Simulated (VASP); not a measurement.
# LiHfSe2 (P-3m1) in VASP: notebook, part 2 of 2

VASP 6.6.1.

## (4) Single point, r2SCAN

POSCAR

```
LiHfSe2
1.0
    3.7059775173      0.0000000000      0.0000000000
   -1.8529887587      3.2094706758      0.0000000000
    0.0000000000      0.0000000000      6.5995639705
Li Hf Se
1 1 2
Direct
    0.0000000000      0.0000000000      0.5000000000
    0.0000000000      0.0000000000      0.0000000000
    0.3333333333      0.6666666667      0.2483033900
    0.6666666667      0.3333333333      0.7516966100
```

INCAR.step1

```
SYSTEM = LiHfSe2
PREC     = Accurate       ! precision mode
ENCUT    = 520            ! plane-wave cutoff, eV
ISMEAR   = 0              ! smearing method
SIGMA    = 0.1            ! smearing width, eV
LREAL    = .False.        ! projectors in reciprocal space
LASPH    = .True.         ! aspherical terms in the spheres
NELM     = 80             ! most SCF steps
NBANDS   = 20             ! bands
GGA      = PE             ! functional
ALGO     = Normal         ! electronic algorithm
EDIFF    = 1E-4           ! SCF threshold, eV
LWAVE    = .True.         ! write WAVECAR
LCHARG   = .False.        ! write CHGCAR
```

INCAR.step2

```
SYSTEM = LiHfSe2
PREC     = Accurate       ! precision mode
ENCUT    = 520            ! plane-wave cutoff, eV
EDIFF    = 1E-6           ! SCF threshold, eV
ISMEAR   = 0              ! smearing method
SIGMA    = 0.1            ! smearing width, eV
LREAL    = .False.        ! projectors in reciprocal space
LASPH    = .True.         ! aspherical terms in the spheres
NELM     = 80             ! most SCF steps
ALGO     = Normal         ! electronic algorithm
ISIF     = 2              ! what is computed and relaxed
LWAVE    = .False.        ! write WAVECAR
LCHARG   = .True.         ! write CHGCAR
METAGGA  = R2SCAN         ! meta-GGA
LMIXTAU  = .True.       
LELF     = .True.         ! ELF
LVHAR    = .True.       
NBANDS   = 20             ! bands
ISTART   = 1
```

KPOINTS

```
regular mesh
0
Gamma
  6 6 4
  0 0 0
```

Potentials or basis: VASP PAW PBE potentials, release 64 (Li_sv, Hf_pv, Se).

Command:

```sh
$ cat potpaw_PBE.64/Li_sv/POTCAR potpaw_PBE.64/Hf_pv/POTCAR potpaw_PBE.64/Se/POTCAR > POTCAR
$ cp INCAR.step1 INCAR
$ mpirun -np 1 vasp_std > vasp.out
$ cp INCAR.step2 INCAR
$ mpirun -np 1 vasp_std > vasp.out
```

OUTCAR:

```text
SYSTEM = LiHfSe2
   PREC = Accurate
   ENCUT = 520
   EDIFF = 1E-6
   ISMEAR = 0
   LREAL = .False.
   LASPH = .True.
   NELM = 80
   ISIF = 2
   METAGGA = R2SCAN
   ISTART = 1

 ion  position               nearest neighbor table
   1  0.000  0.000  0.500-
   2  0.000  0.000  0.000-   3 2.70   4 2.70   3 2.70   4 2.70   4 2.70   3 2.70
   3  0.333  0.667  0.248-   2 2.70   2 2.70   2 2.70
   4  0.667  0.333  0.752-   2 2.70   2 2.70   2 2.70

  LATTYP: Found a hexagonal cell.
 ALAT       =     3.7059775173
 C/A-ratio  =     1.7807889928

  Lattice vectors:

 A1 = (   3.7059775173,   0.0000000000,   0.0000000000)
 A2 = (  -1.8529887587,   3.2094706758,   0.0000000000)
 A3 = (   0.0000000000,   0.0000000000,   6.5995639705)

Analysis of symmetry for initial positions (statically):
=====================================================================
 Subroutine PRICEL returns:
 Original cell was already a primitive cell.

 Routine SETGRP: Setting up the symmetry group for a
 hexagonal supercell.

 Subroutine GETGRP returns: Found 12 space group operations
[... 168 lines left out ...]

 E-fermi :   5.3772     XC(G=0): -10.4623

 val. band max:        5.3414682838   @ k =   0.0000   0.1667   0.2500
 cond. band min:       5.4101740083   @ k =   0.0000   0.0000   0.0000
 fundamental gap:      0.0687057245
 Fermi energy:         5.3772227007

 k-point     1 :       0.0000    0.0000    0.0000
  band No.  band energies     occupation
      1     -43.6338      2.00000
      2     -27.8980      2.00000
      3     -27.8978      2.00000
      4     -27.8978      2.00000
      5     -10.4486      2.00000
      6      -9.2857      2.00000
[... 541 lines left out ...]
     19      11.0478      0.00000
     20      11.1582      0.00000

------------------------ aborting loop because EDIFF is reached ----------------------------------------

  FORCE on cell =-STRESS in cart. coord.  units (eV):
  Direction    XX          YY          ZZ          XY          YZ          ZX
  --------------------------------------------------------------------------------------
  -------------------------------------------------------------------------------------
  Total       -0.0761770     -0.0761770      0.1188382      0.0000000      0.0000000      0.0000000
  in kB       -1.5548307     -1.5548306      2.4255778      0.0000000      0.0000000      0.0000000
  external PRESSURE =      -0.2280278 kB  Pullay stress =       0.0000000 kB

 VOLUME and BASIS-vectors are now :
 -----------------------------------------------------------------------------
  energy-cutoff  :      520.00
  volume of cell :       78.50
      direct lattice vectors                 reciprocal lattice vectors
     3.705977517  0.000000000  0.000000000     0.269834341  0.155788929  0.000000000
    -1.852988759  3.209470676  0.000000000     0.000000000  0.311577858  0.000000000
     0.000000000  0.000000000  6.599563971     0.000000000  0.000000000  0.151525162

 POSITION                                       TOTAL-FORCE (eV/Angst)
 -----------------------------------------------------------------------------------
      0.00000      0.00000      3.29978         0.000000      0.000000      0.000000
      0.00000      0.00000      0.00000         0.000000      0.000000      0.000000
     -0.00000      2.13965      1.63869        -0.000000      0.000000     -0.006469
      1.85299      1.06982      4.96087         0.000000     -0.000000      0.006469
 -----------------------------------------------------------------------------------
    total drift:                                0.000000      0.000000     -0.000000

  FREE ENERGIE OF THE ION-ELECTRON SYSTEM (eV)
  ---------------------------------------------------
  free  energy   TOTEN  =       -82.0718961883 eV

  energy  without entropy=      -82.0651119990  energy(sigma->0) =      -82.06850409
```

OSZICAR.step1:

```text
N       E                     dE             d eps       ncg     rms          rms(c)
DAV:   1     0.115809894853E+03    0.11581E+03   -0.11652E+04   960   0.115E+03
DAV:   2    -0.146093657889E+02   -0.13042E+03   -0.12628E+03  1192   0.258E+02
DAV:   3    -0.248000736419E+02   -0.10191E+02   -0.10121E+02  1648   0.532E+01
DAV:   4    -0.250901076920E+02   -0.29003E+00   -0.28879E+00  1384   0.824E+00
DAV:   5    -0.251034311245E+02   -0.13323E-01   -0.13322E-01  1440   0.128E+00    0.394E+01
DAV:   6    -0.240709167838E+02    0.10325E+01   -0.28754E+00  1064   0.731E+00    0.289E+01
DAV:   7    -0.240463077196E+02    0.24609E-01   -0.86394E-01  1132   0.489E+00    0.240E+00
DAV:   8    -0.240198745286E+02    0.26433E-01   -0.10833E-01  1088   0.168E+00    0.126E+00
DAV:   9    -0.240183715272E+02    0.15030E-02   -0.17743E-02  1192   0.726E-01    0.804E-01
DAV:  10    -0.240183789643E+02   -0.74371E-05   -0.12640E-03  1208   0.175E-01    0.135E-01
DAV:  11    -0.240184028166E+02   -0.23852E-04   -0.30977E-05   748   0.337E-02
   1 F= -.24018403E+02 E0= -.24014749E+02  d E =-.730852E-02
```

It took 2.3 min on 1 thread of AMD EPYC 7R13 (Zen 3), shared host; peak memory 0.19 GiB.

Results:

| Item | Value |
| --- | --- |
| Free energy | -82.0719 eV |
| Largest force | 0.006 eV/Å |
| Band gap on the k mesh | none (metal or under the smearing width) |

Forces in eV/Å, atoms in the order of the input:
```
Li   0.000  0.000  0.000
Hf   0.000  0.000  0.000
Se   0.000  0.000 -0.006
Se   0.000  0.000  0.006
```

Caveat: the cutoff is under 1.25 times the usual one of these potentials, so pressure, stress and relaxed cells hold a basis-set (Pulay) error; the PAW data sets were made with another functional, which shifts forces and pressure a little. Spin-orbit coupling is left out, which matters for the levels of Hf.
